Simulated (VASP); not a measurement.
# BaAl2Ga2 (I4/mmm) in VASP: a series of runs

The runs below take BaAl2Ga2 through single point, with r2SCAN.

Program: VASP 6.6.1. These are calculated values, not measurements. Logs are shortened: lines on timing, memory, paths and dates and some standing lists are left out, and cuts for length are marked.

## (1) The cell of the first run

It takes space group I4/mmm (No. 139, tetragonal). The conventional cell has a = 4.502 Å, b = 4.502 Å, c = 11.121 Å, α = 90.00°, β = 90.00°, γ = 90.00°. Ba (site symmetry 4/mmm) has 10 Ga at 3.45 to 4.22 Å and 8 Al at 3.58 Å and 4 Ba at 4.50 Å within 4.6 Å. Al (site symmetry -4m2) has 4 Ga at 2.67 Å and 4 Al at 3.18 Å and 4 Ba at 3.58 Å within 3.6 Å. Ga (site symmetry 4mm) has 4 Al at 2.67 Å and 1 Ga at 2.68 Å and 4 Ba at 3.45 Å within 3.5 Å.

## (2) Single point, r2SCAN

File POSCAR:

```
BaAl2Ga2
1.0
   -2.2508790000      2.2508790000      5.5606610000
    2.2508790000     -2.2508790000      5.5606610000
    2.2508790000      2.2508790000     -5.5606610000
Ba Al Ga
1 2 2
Direct
    0.0000000000      0.0000000000      0.0000000000
    0.7500000000      0.2500000000      0.5000000000
    0.2500000000      0.7500000000      0.5000000000
    0.3797060000      0.3797060000      0.0000000000
    0.6202940000      0.6202940000      0.0000000000
```

File INCAR.step1:

```
SYSTEM = BaAl2Ga2
  ALGO = Normal
  EDIFF = 1E-4
  ENCUT = 520
  GGA = PE
  ISMEAR = 0
  LASPH = .True.
  LCHARG = .False.
  LREAL = .False.
  LWAVE = .True.
  NBANDS = 29
  NELM = 80
  PREC = Accurate
  SIGMA = 0.1
```

File INCAR.step2:

```
SYSTEM = BaAl2Ga2
  ALGO = Normal
  EDIFF = 1E-6
  ENCUT = 520
  ISIF = 2
  ISMEAR = 0
  ISTART = 1
  LASPH = .True.
  LCHARG = .True.
  LELF = .True.
  LMIXTAU = .True.
  LREAL = .False.
  LVHAR = .True.
  LWAVE = .False.
  METAGGA = R2SCAN
  NBANDS = 29
  NELM = 80
  PREC = Accurate
  SIGMA = 0.1
```

File KPOINTS:

```
k-points
0
Gamma
  7 7 7
  0 0 0
```

Potentials or basis: VASP PAW PBE potentials, release 64 (Ba_sv, Al, Ga_d).

The run is started by

```bash
cat potpaw_PBE.64/Ba_sv/POTCAR potpaw_PBE.64/Al/POTCAR potpaw_PBE.64/Ga_d/POTCAR > POTCAR
cp INCAR.step1 INCAR
mpirun -np 1 vasp_std > vasp.out
cp INCAR.step2 INCAR
mpirun -np 1 vasp_std > vasp.out
```

OUTCAR:

```text
SYSTEM = BaAl2Ga2
   EDIFF = 1E-6
   ENCUT = 520
   ISIF = 2
   ISMEAR = 0
   ISTART = 1
   LASPH = .True.
   LREAL = .False.
   METAGGA = R2SCAN
   NELM = 80
   PREC = Accurate

 ion  position               nearest neighbor table
   1  0.000  0.000  0.000-   5 3.45   5 3.45   5 3.45   4 3.45   5 3.45   4 3.45   4 3.45   4 3.45
                             2 3.58   3 3.58   2 3.58   3 3.58   2 3.58   2 3.58   3 3.58   3 3.58
   2  0.750  0.250  0.500-   4 2.67   5 2.67   4 2.67   5 2.67   3 3.18   3 3.18   3 3.18   3 3.18
                             1 3.58   1 3.58   1 3.58   1 3.58
   3  0.250  0.750  0.500-   4 2.67   5 2.67   4 2.67   5 2.67   2 3.18   2 3.18   2 3.18   2 3.18
                             1 3.58   1 3.58   1 3.58   1 3.58
   4  0.380  0.380  0.000-   2 2.67   3 2.67   3 2.67   2 2.67   5 2.68   1 3.45   1 3.45   1 3.45
                             1 3.45
   5  0.620  0.620  0.000-   3 2.67   2 2.67   2 2.67   3 2.67   4 2.68   1 3.45   1 3.45   1 3.45
                             1 3.45

  LATTYP: Found a body centered tetragonal cell.
 ALAT       =     4.5017580000
 C/A-ratio  =     2.4704397704

  Lattice vectors:

 A1 = (  -2.2508790000,   2.2508790000,   5.5606610000)
 A2 = (   2.2508790000,  -2.2508790000,   5.5606610000)
 A3 = (   2.2508790000,   2.2508790000,  -5.5606610000)

Analysis of symmetry for initial positions (statically):
=====================================================================
 Subroutine PRICEL returns:
 Original cell was already a primitive cell.

 Routine SETGRP: Setting up the symmetry group for a
 body centered tetragonal supercell.

 Subroutine GETGRP returns: Found 16 space group operations
 (whereof 16 operations were pure point group operations)
 out of a pool of 16 trial point group operations.

The static configuration has the point symmetry D_4h.

Analysis of symmetry for dynamics (positions and initial velocities):
=====================================================================
 Subroutine PRICEL returns:
 Original cell was already a primitive cell.

 Routine SETGRP: Setting up the symmetry group for a
 body centered tetragonal supercell.

 Subroutine GETGRP returns: Found 16 space group operations
 (whereof 16 operations were pure point group operations)
 out of a pool of 16 trial point group operations.

The dynamic configuration has the point symmetry D_4h.

 Subroutine INISYM returns: Found 16 space group operations
 (whereof 16 operations are pure point group operations),
 and found     1 'primitive' translations

----------------------------------------------------------------------------------------

                                     Primitive cell

  volume of cell :     112.6914

  direct lattice vectors                    reciprocal lattice vectors
    -2.250879000  2.250879000  5.560661000     0.000000000  0.222135441  0.089917368
     2.250879000 -2.250879000  5.560661000     0.222135441  0.000000000  0.089917368
     2.250879000  2.250879000 -5.560661000     0.222135441  0.222135441  0.000000000

  length of vectors
     6.407328874  6.407328874  6.407328874     0.239644085  0.239644085  0.314146954

  position of ions in fractional coordinates (direct lattice)
     0.000000000  0.000000000  0.000000000
     0.750000000  0.250000000  0.500000000
     0.250000000  0.750000000  0.500000000
     0.379706000  0.379706000  0.000000000
     0.620294000  0.620294000  0.000000000

  ion indices of the primitive-cell ions
   primitive index   ion index
                 1           1
                 2           2
                 3           3
                 4           4
                 5           5

----------------------------------------------------------------------------------------

 KPOINTS: k-points

Automatic generation of k-mesh.
 Grid dimensions read from file:
 generate k-points for:    7    7    7

 Generating k-lattice:

  Cartesian coordinates                     Fractional coordinates (reciprocal lattice)
     0.000000000  0.031733634  0.012845338     0.142857143 -0.000000000  0.000000000
     0.031733634  0.000000000  0.012845338    -0.000000000  0.142857143  0.000000000
     0.031733634  0.031733634  0.000000000     0.000000000  0.000000000  0.142857143

  Length of vectors
     0.034234869  0.034234869  0.044878136

  Shift w.r.t. Gamma in fractional coordinates (k-lattice)
     0.000000000  0.000000000  0.000000000

 Subroutine IBZKPT returns following result:
 ===========================================

 Found     40 irreducible k-points:

 Following reciprocal coordinates:
            Coordinates               Weight
  0.000000  0.000000  0.000000      1.000000
  0.142857  0.000000 -0.000000      8.000000
  0.285714 -0.000000  0.000000      8.000000
  0.428571 -0.000000  0.000000      8.000000
  0.142857  0.142857  0.000000      8.000000
  0.285714  0.142857  0.000000     16.000000
[... 16 lines left out ...]
 -0.142857  0.285714  0.142857      8.000000
 -0.428571  0.428571  0.142857      8.000000
 [... further k-points ...]
   k-points           NKPTS =     40   k-points in BZ     NKDIM =     40   number of bands    NBANDS=     29
   number of dos      NEDOS =    301   number of ions     NIONS =      5
   total plane-waves  NPLWV = 110592
   dimension x,y,z NGX =    48 NGY =   48 NGZ =   48
   dimension x,y,z NGXF=    96 NGYF=   96 NGZF=   96
   ions per type =               1   2   2
   NGX,Y,Z   is equivalent  to a cutoff of  12.45, 12.45, 12.45 a.u.
   NGXF,Y,Z  is equivalent  to a cutoff of  24.91, 24.91, 24.91 a.u.
 SYSTEM =  BaAl2Ga2
   PREC   = accura    normal or accurate (medium, high low for compatibility)
   ISTART =      1    job   : 0-new  1-cont  2-samecut
   ICHARG =      0    charge: 1-file 2-atom 10-const
   ISPIN  =      1    spin polarized calculation?
   LNONCOLLINEAR =      F non collinear calculations
   LSORBIT =      F    spin-orbit coupling
   LASPH  =      T    aspherical Exc in radial PAW
   ENCUT  =  520.0 eV  38.22 Ry    6.18 a.u.  11.91 11.91 11.91*2*pi/ulx,y,z
   NELM   =     80;   NELMIN=  2; NELMDL=  0     # of ELM steps
   EDIFF  = 0.1E-05   stopping-criterion for ELM
   LREAL  =      F    real-space projection
   EDIFFG = 0.1E-04   stopping-criterion for IOM
   NSW    =      0    number of steps for IOM
   IBRION =     -1    ionic relax: 0-MD 1-quasi-New 2-CG
   NFREE  =      0    steps in history (QN), initial steepest desc. (CG)
   ISIF   =      2    stress and relaxation
   ISYM   =      2    0-nonsym 1-usesym 2-fastsym
   POTIM  = 0.5000    time-step for ionic-motion
   TEBEG  =    0.0;   TEEND  =   0.0 temperature during run
   PSTRESS=    0.0 pullay stress
   NELECT =      42.0000    total number of electrons
   NUPDOWN=      -1.0000    fix difference up-down
   EMIN   =  10.00;   EMAX   =-10.00  energy-range for DOS
   EFERMI =   0.00;   METHOD = LEGACY
   ISMEAR =     0;   SIGMA  =   0.10  broadening in eV -4-tet -1-fermi 0-gaus
   EFERMI_NEDOS =   21; number of points for ismear=-14 and -15
   IALGO  =     38    algorithm
   IMIX   =      4    mixing-type and parameters
     AMIX     =   0.40;   BMIX     =  1.00
     AMIX_MAG =   1.60;   BMIX_MAG =  1.00
  volume/ion in A,a.u.               =      22.54       152.10
  Fermi-wavevector in a.u.,A,eV,Ry     =   1.178133  2.226349 18.884854  1.387998
  Thomas-Fermi vector in A             =   2.314467
   LORBIT       =      0    0 simple, 1 ext, 2 COOP (PROOUT), +10 PAW based schemes
   METAGGA = R2SCAN    functional components
   LHFCALC =     F    Hartree Fock is set to
   AEXX    =    0.0000 exact exchange contribution
   IVDW    =     0    specifies the selected vdW correction
   LEPSILON=     F    determine dielectric tensor
   LRPA    =     F    only Hartree local field effects (RPA)
 non-spin polarized calculation
 Gauss-broadening in eV      SIGMA  =   0.10
  energy-cutoff  :      520.00
  volume of cell :      112.69
 maximum number of plane-waves:      3057
   NGX = 23   NGY = 23   NGZ = 23

 number of electron      42.0000002 magnetization

 Free energy of the ion-electron system (eV)
  ---------------------------------------------------
  ext. energy  EPLUGINS =         0.00000000
  ---------------------------------------------------
  free energy    TOTEN  =       -64.90545372 eV

  energy without entropy =      -64.89839764  energy(sigma->0) =      -64.90192568

 E-fermi :   5.2857     XC(G=0): -10.6301

 val. band max:        5.2841460995   @ k =  -0.4286  -0.4286   0.2857
 cond. band min:       5.3133974914   @ k =  -0.1429  -0.4286   0.1429
 fundamental gap:      0.0292513919
 Fermi energy:         5.2856979503

 k-point     1 :       0.0000    0.0000    0.0000
  band No.  band energies     occupation
      1     -23.5667      2.00000
      2     -10.1347      2.00000
      3     -10.0786      2.00000
      4     -10.0786      2.00000
      5     -10.0323      2.00000
      6     -10.0235      2.00000
[... 21 lines left out ...]
     28      10.6332      0.00000
     29      10.6332      0.00000

 k-point     2 :       0.1429    0.0000   -0.0000
  band No.  band energies     occupation
      1     -23.5635      2.00000
      2     -10.1354      2.00000
      3     -10.0803      2.00000
      4     -10.0794      2.00000
      5     -10.0320      2.00000
      6     -10.0205      2.00000
[... 21 lines left out ...]
     28      10.1004      0.00000
     29      10.7469      0.00000

 k-point     3 :       0.2857   -0.0000    0.0000
  band No.  band energies     occupation
      1     -23.5563      2.00000
      2     -10.1369      2.00000
      3     -10.0825      2.00000
      4     -10.0796      2.00000
      5     -10.0317      2.00000
      6     -10.0236      2.00000
[... 638 lines left out ...]
      5     -10.0332      2.00000
      6     -10.0300      2.00000
[... 21 lines left out ...]
     28       9.9198      0.00000
     29      10.3979      0.00000

 k-point    24 :      -0.4286    0.4286    0.1429
  band No.  band energies     occupation
      1     -23.5411      2.00000
      2     -10.1359      2.00000
      3     -10.1019      2.00000
      4     -10.0849      2.00000
      5     -10.0219      2.00000
      6     -10.0156      2.00000
[... 21 lines left out ...]
     28      10.5516      0.00000
     29      11.3665      0.00000

 [... further k-points ...]

------------------------ aborting loop because EDIFF is reached ----------------------------------------

  FORCE on cell =-STRESS in cart. coord.  units (eV):
  Direction    XX          YY          ZZ          XY          YZ          ZX
  --------------------------------------------------------------------------------------
  -------------------------------------------------------------------------------------
  Total       -0.0713381     -0.0713381      0.2072812      0.0000000      0.0000000      0.0000000
  in kB       -1.0142417     -1.0142417      2.9469978      0.0000000      0.0000000      0.0000000
  external PRESSURE =       0.3061715 kB  Pullay stress =       0.0000000 kB

 VOLUME and BASIS-vectors are now :
 -----------------------------------------------------------------------------
  energy-cutoff  :      520.00
  volume of cell :      112.69
      direct lattice vectors                 reciprocal lattice vectors
    -2.250879000  2.250879000  5.560661000     0.000000000  0.222135441  0.089917368
     2.250879000 -2.250879000  5.560661000     0.222135441  0.000000000  0.089917368
     2.250879000  2.250879000 -5.560661000     0.222135441  0.222135441  0.000000000

 POSITION                                       TOTAL-FORCE (eV/Angst)
 -----------------------------------------------------------------------------------
      0.00000      0.00000      0.00000        -0.000000     -0.000000      0.000000
     -0.00000      2.25088      2.78033        -0.000000     -0.000000      0.000000
      2.25088     -0.00000      2.78033        -0.000000     -0.000000      0.000000
      0.00000      0.00000      4.22283        -0.000000     -0.000000      0.014524
      0.00000      0.00000      6.89849         0.000000      0.000000     -0.014524
 -----------------------------------------------------------------------------------
    total drift:                                0.000000     -0.000000     -0.000000

  FREE ENERGIE OF THE ION-ELECTRON SYSTEM (eV)
  ---------------------------------------------------
  free  energy   TOTEN  =       -64.9054537239 eV

  energy  without entropy=      -64.8983976396  energy(sigma->0) =      -64.90192568
```

Wall time 13 min (1 thread of Intel Xeon 6975P-C (Granite Rapids), shared host); peak memory 0.43 GiB.

Results:

| Property | Result |
| --- | --- |
| Free energy | -64.9055 eV |
| Pressure | 0.0 GPa |
| Largest force | 0.015 eV/Å |
| Band gap on the k mesh | zero (bands 21 and 22 overlap by 0.14 eV) |

Forces on the atoms (eV/Å):
```
Ba   0.000  0.000  0.000
Al   0.000  0.000  0.000
Al   0.000  0.000  0.000
Ga   0.000  0.000  0.015
Ga   0.000  0.000 -0.015
```

Stress tensor (GPa, compression positive):
```
-0.10  0.00  0.00
 0.00 -0.10  0.00
 0.00  0.00  0.29
```

Levels at points of the mesh, in eV from the Fermi level:
| k point | band 17 | band 18 | band 19 | band 20 | band 21 | band 22 | band 23 | band 24 | band 25 | band 26 |
| --- | --- | --- | --- | --- | --- | --- | --- | --- | --- | --- |
| (0.00, 0.00, 0.00) | -4.67 | -2.63 | -2.63 | -1.29 | -0.26 | 0.49 | 0.49 | 1.14 | 3.65 | 3.94 |

Caveat: the PAW data sets were made with another functional, which shifts forces and pressure a little; spin-orbit coupling is left out, which moves the levels of the heavy elements.

## (3) Single point, r2SCAN

POSCAR is that of step 2.

File INCAR.step1:

```
PREC     = Accurate       # precision mode
ENCUT    = 520            # plane-wave cutoff, eV
ISMEAR   = 0              # smearing method
SIGMA    = 0.1            # smearing width, eV
LREAL    = F              # projectors in reciprocal space
LASPH    = T              # aspherical terms in the spheres
NELM     = 100            # most SCF steps
NBANDS   = 29             # bands
GGA      = PE             # functional
ALGO     = Normal         # electronic algorithm
EDIFF    = 1E-4           # SCF threshold, eV
LWAVE    = T              # write WAVECAR
LCHARG   = F              # write CHGCAR
```

File INCAR.step2:

```
PREC     = Accurate       # precision mode
ENCUT    = 520            # plane-wave cutoff, eV
EDIFF    = 1E-6           # SCF threshold, eV
ISMEAR   = 0              # smearing method
SIGMA    = 0.1            # smearing width, eV
LREAL    = F              # projectors in reciprocal space
LASPH    = T              # aspherical terms in the spheres
NELM     = 100            # most SCF steps
ALGO     = Normal         # electronic algorithm
ISIF     = 2              # what is computed and relaxed
LWAVE    = F              # write WAVECAR
LCHARG   = T              # write CHGCAR
METAGGA  = R2SCAN         # meta-GGA
LMIXTAU  = T            
LELF     = T              # ELF
LVHAR    = T            
NBANDS   = 29             # bands
ISTART   = 1
```

File KPOINTS:

```
regular mesh
0
Gamma
  7 7 7
```

Potentials or basis: VASP PAW PBE potentials, release 64 (Ba_sv, Al, Ga_d).

The run is started by

```bash
cat potpaw_PBE.64/Ba_sv/POTCAR potpaw_PBE.64/Al/POTCAR potpaw_PBE.64/Ga_d/POTCAR > POTCAR
cp INCAR.step1 INCAR
mpirun -np 1 vasp_std > vasp.out
cp INCAR.step2 INCAR
mpirun -np 1 vasp_std > vasp.out
```

Run time: 14 min. Hardware: 1 thread of Intel Xeon 6975P-C (Granite Rapids), shared host; peak memory 0.44 GiB.

The run converged. Its results:

| Quantity | Value |
| --- | --- |
| Free energy | -64.9055 eV |
| Pressure | 0.0 GPa |
| Largest force | 0.015 eV/Å |
| Band gap on the k mesh | zero (bands 21 and 22 overlap by 0.14 eV) |

Forces on the atoms (eV/Å):
```
Ba   0.000  0.000  0.000
Al   0.000  0.000  0.000
Al   0.000  0.000  0.000
Ga   0.000  0.000  0.015
Ga   0.000  0.000 -0.015
```

Stress tensor (GPa, compression positive):
```
-0.10  0.00  0.00
 0.00 -0.10  0.00
 0.00  0.00  0.29
```

Levels at points of the mesh, in eV from the Fermi level:
```
           k point  band 18  band 19  band 20  band 21  band 22  band 23  band 24  band 25
(0.00, 0.00, 0.00)    -2.63    -2.63    -1.29    -0.26     0.49     0.49     1.14     3.65
```

Caveat: the PAW data sets were made with another functional, which shifts forces and pressure a little; spin-orbit coupling is left out, which moves the levels of the heavy elements.

The gap in the log of VASP goes by the Fermi energy; the results here count the filled bands.